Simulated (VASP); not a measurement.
# SrAlGe (P1) in VASP: single point with PBEsol

Aim: the single point of SrAlGe with PBEsol.

All numbers are computed with VASP 6.6.1; they aren't measurements. Logs are shortened: lines on timing, memory, paths and dates and some standing lists are left out, and cuts for length are marked.

## (1) The cell of the first run

The typed cell holds 3 atoms: a = 4.297 Å, b = 4.297 Å, c = 4.779 Å, α = 90.00°, β = 90.00°, γ = 120.00°.

## (2) Single point, PBEsol (one atom moved)

INCAR reads:

```
SYSTEM = SrAlGe
PREC = Accurate ; ENCUT = 520
EDIFF = 1E-7 ; ISMEAR = 0
SIGMA = 0.1 ; LREAL = .False.
LASPH = .True. ; NELM = 100
ALGO = Normal ; ISIF = 2
LWAVE = .False. ; LCHARG = .True.
GGA = PS ; LELF = .True.
LVHAR = .True. ; NBANDS = 20
```

KPOINTS reads:

```
Automatic mesh
0
Gamma
  12 12 8
  0 0 0
```

POSCAR reads:

```
SrAlGe
1.0
    4.2965194819      0.0000000000      0.0000000000
   -2.1482597410      3.7208950192      0.0000000000
    0.0000000000      0.0000000000      4.7790221900
Sr Al Ge
1 1 1
Direct
    0.0159172397     -0.0066059375     -0.0054404435
    0.6666666700      0.3333333300      0.5000000000
    0.3333333300      0.6666666700      0.5000000000
```

Potentials or basis: VASP PAW PBE potentials, release 64 (Sr_sv, Al, Ge_d).

Run with:

```
$ cat potpaw_PBE.64/Sr_sv/POTCAR potpaw_PBE.64/Al/POTCAR potpaw_PBE.64/Ge_d/POTCAR > POTCAR
$ mpirun -np 1 vasp_std > vasp.out
```

OUTCAR:

```text
SYSTEM = SrAlGe
   PREC = Accurate
   ENCUT = 520
   EDIFF = 1E-7
   ISMEAR = 0
   LREAL = .False.
   LASPH = .True.
   NELM = 100
   ISIF = 2
   GGA = PS

 ion  position               nearest neighbor table
   1  0.016  0.993  0.995-   3 3.37   2 3.38   3 3.40   2 3.41   2 3.42   3 3.45   2 3.45   3 3.47
                             3 3.48   2 3.49   3 3.51   2 3.52
   2  0.667  0.333  0.500-   3 2.48   3 2.48   3 2.48   1 3.38   1 3.41   1 3.42   1 3.45   1 3.49
                             1 3.52
   3  0.333  0.667  0.500-   2 2.48   2 2.48   2 2.48   1 3.37   1 3.40   1 3.45   1 3.47   1 3.48
                             1 3.51

  LATTYP: Found a hexagonal cell.
 ALAT       =     4.2965194819
 C/A-ratio  =     1.1123008310

  Lattice vectors:

 A1 = (   4.2965194819,   0.0000000000,   0.0000000000)
 A2 = (  -2.1482597410,   3.7208950192,   0.0000000000)
 A3 = (   0.0000000000,   0.0000000000,   4.7790221900)

Analysis of symmetry for initial positions (statically):
=====================================================================
 Subroutine PRICEL returns:
 Original cell was already a primitive cell.

 Routine SETGRP: Setting up the symmetry group for a
 hexagonal supercell.

 Subroutine GETGRP returns: Found  1 space group operations
 (whereof  1 operations were pure point group operations)
 out of a pool of 24 trial point group operations.

The static configuration has the point symmetry C_1 .

Analysis of symmetry for dynamics (positions and initial velocities):
=====================================================================
 Subroutine PRICEL returns:
 Original cell was already a primitive cell.

 Routine SETGRP: Setting up the symmetry group for a
 hexagonal supercell.

 Subroutine GETGRP returns: Found  1 space group operations
 (whereof  1 operations were pure point group operations)
 out of a pool of 24 trial point group operations.

The dynamic configuration has the point symmetry C_1 .

 Subroutine INISYM returns: Found  1 space group operations
 (whereof  1 operations are pure point group operations),
 and found     1 'primitive' translations

----------------------------------------------------------------------------------------

                                     Primitive cell

  volume of cell :      76.4017

  direct lattice vectors                    reciprocal lattice vectors
     4.296519482  0.000000000  0.000000000     0.232746530  0.134376272  0.000000000
    -2.148259741  3.720895019  0.000000000     0.000000000  0.268752543  0.000000000
     0.000000000  0.000000000  4.779022190     0.000000000  0.000000000  0.209247825

  length of vectors
     4.296519482  4.296519482  4.779022190     0.268752543  0.268752543  0.209247825

  position of ions in fractional coordinates (direct lattice)
     0.015917240  0.993394063  0.994559557
     0.666666670  0.333333330  0.500000000
     0.333333330  0.666666670  0.500000000

  ion indices of the primitive-cell ions
   primitive index   ion index
                 1           1
                 2           2
                 3           3

----------------------------------------------------------------------------------------

 KPOINTS: Automatic mesh

Automatic generation of k-mesh.
 Grid dimensions read from file:
 generate k-points for:   12   12    8

 Generating k-lattice:

  Cartesian coordinates                     Fractional coordinates (reciprocal lattice)
     0.019395544  0.011198023  0.000000000     0.083333333 -0.000000000  0.000000000
     0.000000000  0.022396045  0.000000000     0.000000000  0.083333333  0.000000000
     0.000000000  0.000000000  0.026155978     0.000000000  0.000000000  0.125000000

  Length of vectors
     0.022396045  0.022396045  0.026155978

  Shift w.r.t. Gamma in fractional coordinates (k-lattice)
     0.000000000  0.000000000  0.000000000

 Subroutine IBZKPT returns following result:
 ===========================================

 Found    580 irreducible k-points:

 Following reciprocal coordinates:
            Coordinates               Weight
  0.000000  0.000000  0.000000      1.000000
  0.083333 -0.000000  0.000000      2.000000
  0.000000  0.083333  0.000000      2.000000
 -0.083333  0.083333  0.000000      2.000000
  0.166667 -0.000000  0.000000      2.000000
  0.000000  0.166667  0.000000      2.000000
[... 16 lines left out ...]
  0.166667  0.083333  0.000000      2.000000
 -0.083333  0.250000  0.000000      2.000000
 [... further k-points ...]
   k-points           NKPTS =    580   k-points in BZ     NKDIM =    580   number of bands    NBANDS=     20
   number of dos      NEDOS =    301   number of ions     NIONS =      3
   total plane-waves  NPLWV =  36864
   dimension x,y,z NGX =    32 NGY =   32 NGZ =   36
   dimension x,y,z NGXF=    64 NGYF=   64 NGZF=   72
   ions per type =               1   1   1
   NGX,Y,Z   is equivalent  to a cutoff of  12.38, 12.38, 12.52 a.u.
   NGXF,Y,Z  is equivalent  to a cutoff of  24.76, 24.76, 25.05 a.u.
 SYSTEM =  SrAlGe
   PREC   = accura    normal or accurate (medium, high low for compatibility)
   ISTART =      0    job   : 0-new  1-cont  2-samecut
   ICHARG =      2    charge: 1-file 2-atom 10-const
   ISPIN  =      1    spin polarized calculation?
   LNONCOLLINEAR =      F non collinear calculations
   LSORBIT =      F    spin-orbit coupling
   LASPH  =      T    aspherical Exc in radial PAW
   ENCUT  =  520.0 eV  38.22 Ry    6.18 a.u.   7.99  7.99  8.89*2*pi/ulx,y,z
   NELM   =    100;   NELMIN=  2; NELMDL= -5     # of ELM steps
   EDIFF  = 0.1E-06   stopping-criterion for ELM
   LREAL  =      F    real-space projection
   EDIFFG = 0.1E-05   stopping-criterion for IOM
   NSW    =      0    number of steps for IOM
   IBRION =     -1    ionic relax: 0-MD 1-quasi-New 2-CG
   NFREE  =      0    steps in history (QN), initial steepest desc. (CG)
   ISIF   =      2    stress and relaxation
   ISYM   =      2    0-nonsym 1-usesym 2-fastsym
   POTIM  = 0.5000    time-step for ionic-motion
   TEBEG  =    0.0;   TEEND  =   0.0 temperature during run
   PSTRESS=    0.0 pullay stress
   NELECT =      27.0000    total number of electrons
   NUPDOWN=      -1.0000    fix difference up-down
   EMIN   =  10.00;   EMAX   =-10.00  energy-range for DOS
   EFERMI =   0.00;   METHOD = LEGACY
   ISMEAR =     0;   SIGMA  =   0.10  broadening in eV -4-tet -1-fermi 0-gaus
   EFERMI_NEDOS =   21; number of points for ismear=-14 and -15
   IALGO  =     38    algorithm
   IMIX   =      4    mixing-type and parameters
     AMIX     =   0.40;   BMIX     =  1.00
     AMIX_MAG =   1.60;   BMIX_MAG =  1.00
  volume/ion in A,a.u.               =      25.47       171.86
  Fermi-wavevector in a.u.,A,eV,Ry     =   1.157431  2.187227 18.226988  1.339646
  Thomas-Fermi vector in A             =   2.294042
   LORBIT       =      0    0 simple, 1 ext, 2 COOP (PROOUT), +10 PAW based schemes
   GGA     = PS    functional components
   LHFCALC =     F    Hartree Fock is set to
   AEXX    =    0.0000 exact exchange contribution
   IVDW    =     0    specifies the selected vdW correction
   LEPSILON=     F    determine dielectric tensor
   LRPA    =     F    only Hartree local field effects (RPA)
 non-spin polarized calculation
 Gauss-broadening in eV      SIGMA  =   0.10
  energy-cutoff  :      520.00
  volume of cell :       76.40
 maximum number of plane-waves:      2082
   NGX = 15   NGY = 15   NGZ = 17

 number of electron      26.9999997 magnetization

 Free energy of the ion-electron system (eV)
  ---------------------------------------------------
  ext. energy  EPLUGINS =         0.00000000
  ---------------------------------------------------
  free energy    TOTEN  =       -12.32204459 eV

  energy without entropy =      -12.31606276  energy(sigma->0) =      -12.31905367

 E-fermi :   4.3989     XC(G=0):  -9.5190

 val. band max:        4.3902274388   @ k =   0.4167  -0.3333   0.1250
 cond. band min:       4.3995594368   @ k =  -0.2500   0.2500   0.1250
 fundamental gap:      0.0093319980
 Fermi energy:         4.3989043303

 k-point     1 :       0.0000    0.0000    0.0000
  band No.  band energies     occupation
      1     -31.0309      2.00000
      2     -19.9265      2.00000
      3     -19.9265      2.00000
      4     -19.8979      2.00000
      5     -19.8909      2.00000
      6     -19.8899      2.00000
[... 12 lines left out ...]
     19       8.5075      0.00000
     20       8.7082      0.00000

 k-point     2 :       0.0833   -0.0000    0.0000
  band No.  band energies     occupation
      1     -31.0302      2.00000
      2     -19.9265      2.00000
      3     -19.9263      2.00000
      4     -19.8978      2.00000
      5     -19.8909      2.00000
      6     -19.8900      2.00000
[... 12 lines left out ...]
     19       8.4478      0.00000
     20       8.7124      0.00000

 k-point     3 :       0.0000    0.0833    0.0000
  band No.  band energies     occupation
      1     -31.0302      2.00000
      2     -19.9265      2.00000
      3     -19.9263      2.00000
      4     -19.8978      2.00000
      5     -19.8909      2.00000
      6     -19.8899      2.00000
[... 12 lines left out ...]
     19       8.4672      0.00000
     20       8.7536      0.00000

 k-point     4 :      -0.0833    0.0833    0.0000
  band No.  band energies     occupation
      1     -31.0302      2.00000
      2     -19.9266      2.00000
      3     -19.9262      2.00000
      4     -19.8978      2.00000
      5     -19.8910      2.00000
      6     -19.8899      2.00000
[... 12 lines left out ...]
     19       8.4571      0.00000
     20       8.8735      0.00000

 k-point     5 :       0.1667   -0.0000    0.0000
  band No.  band energies     occupation
      1     -31.0284      2.00000
      2     -19.9266      2.00000
      3     -19.9256      2.00000
      4     -19.8973      2.00000
      5     -19.8910      2.00000
      6     -19.8902      2.00000
[... 12 lines left out ...]
     19       8.2031      0.00000
     20       8.4869      0.00000

 k-point     6 :       0.0000    0.1667    0.0000
  band No.  band energies     occupation
      1     -31.0284      2.00000
      2     -19.9266      2.00000
      3     -19.9256      2.00000
      4     -19.8973      2.00000
      5     -19.8911      2.00000
      6     -19.8901      2.00000
[... 12 lines left out ...]
     19       8.2251      0.00000
     20       8.5315      0.00000

 k-point     7 :      -0.1667    0.1667    0.0000
  band No.  band energies     occupation
      1     -31.0284      2.00000
      2     -19.9267      2.00000
      3     -19.9256      2.00000
      4     -19.8973      2.00000
      5     -19.8913      2.00000
      6     -19.8900      2.00000
[... 12 lines left out ...]
     19       8.1370      0.00000
     20       8.6829      0.00000
[... 277 lines left out ...]
 k-point    20 :       0.0833    0.0833    0.0000
  band No.  band energies     occupation
      1     -31.0290      2.00000
      2     -19.9266      2.00000
      3     -19.9259      2.00000
      4     -19.8975      2.00000
      5     -19.8909      2.00000
      6     -19.8902      2.00000
[... 12 lines left out ...]
     19       8.4557      0.00000
     20       8.7638      0.00000

 k-point    21 :      -0.0833    0.1667    0.0000
  band No.  band energies     occupation
      1     -31.0290      2.00000
      2     -19.9266      2.00000
      3     -19.9258      2.00000
      4     -19.8975      2.00000
      5     -19.8912      2.00000
      6     -19.8900      2.00000
[... 12 lines left out ...]
     19       8.4639      0.00000
     20       8.8466      0.00000

 k-point    22 :      -0.1667    0.0833    0.0000
  band No.  band energies     occupation
      1     -31.0290      2.00000
      2     -19.9266      2.00000
      3     -19.9258      2.00000
      4     -19.8975      2.00000
      5     -19.8911      2.00000
      6     -19.8900      2.00000
[... 12 lines left out ...]
     19       8.4497      0.00000
     20       8.8215      0.00000

 k-point    23 :       0.1667    0.0833    0.0000
  band No.  band energies     occupation
      1     -31.0269      2.00000
      2     -19.9266      2.00000
      3     -19.9251      2.00000
      4     -19.8970      2.00000
      5     -19.8911      2.00000
      6     -19.8905      2.00000
[... 12 lines left out ...]
     19       8.3540      0.00000
     20       8.7812      0.00000

 k-point    24 :      -0.0833    0.2500    0.0000
  band No.  band energies     occupation
      1     -31.0269      2.00000
      2     -19.9266      2.00000
      3     -19.9251      2.00000
      4     -19.8969      2.00000
      5     -19.8915      2.00000
      6     -19.8902      2.00000
[... 12 lines left out ...]
     19       8.3606      0.00000
     20       8.8112      0.00000

 [... further k-points ...]

------------------------ aborting loop because EDIFF is reached ----------------------------------------

  FORCE on cell =-STRESS in cart. coord.  units (eV):
  Direction    XX          YY          ZZ          XY          YZ          ZX
  --------------------------------------------------------------------------------------
  -------------------------------------------------------------------------------------
  Total       -0.4073266     -0.3207304     -0.7641394      0.1473250      0.0073452     -0.0247191
  in kB       -8.5418147     -6.7258548    -16.0243327      3.0894694      0.1540318     -0.5183712
  external PRESSURE =     -10.4306674 kB  Pullay stress =       0.0000000 kB

 VOLUME and BASIS-vectors are now :
 -----------------------------------------------------------------------------
  energy-cutoff  :      520.00
  volume of cell :       76.40
      direct lattice vectors                 reciprocal lattice vectors
     4.296519482  0.000000000  0.000000000     0.232746530  0.134376272  0.000000000
    -2.148259741  3.720895019  0.000000000     0.000000000  0.268752543  0.000000000
     0.000000000  0.000000000  4.779022190     0.000000000  0.000000000  0.209247825

 POSITION                                       TOTAL-FORCE (eV/Angst)
 -----------------------------------------------------------------------------------
     -2.06568      3.69632      4.75302        -0.216993      0.062618      0.090748
      2.14826      1.24030      2.38951         0.122001     -0.031475     -0.051148
     -0.00000      2.48060      2.38951         0.094992     -0.031143     -0.039600
 -----------------------------------------------------------------------------------
    total drift:                                0.000078     -0.000027     -0.000030

  FREE ENERGIE OF THE ION-ELECTRON SYSTEM (eV)
  ---------------------------------------------------
  free  energy   TOTEN  =       -12.3220445891 eV

  energy  without entropy=      -12.3160627563  energy(sigma->0) =      -12.31905367
```

Wall time 9.1 min (1 thread of Intel Xeon Platinum 8375C at 2.90GHz (Ice Lake), shared host); peak memory 0.98 GiB.

Results:

* Free energy: -12.3220 eV
* Pressure: -1.0 GPa
* Largest force: 0.243 eV/Å
* Band gap on the k mesh: zero (an odd number of electrons rules out a gap without spin polarisation)

Forces in eV/Å, atoms in the order of the input:
```
Sr  -0.217  0.063  0.091
Al   0.122 -0.031 -0.051
Ge   0.095 -0.031 -0.040
```

Caveat: the cell differs from its parent crystal (one atom moved); the PAW data sets were made with another functional, which shifts forces and pressure a little.
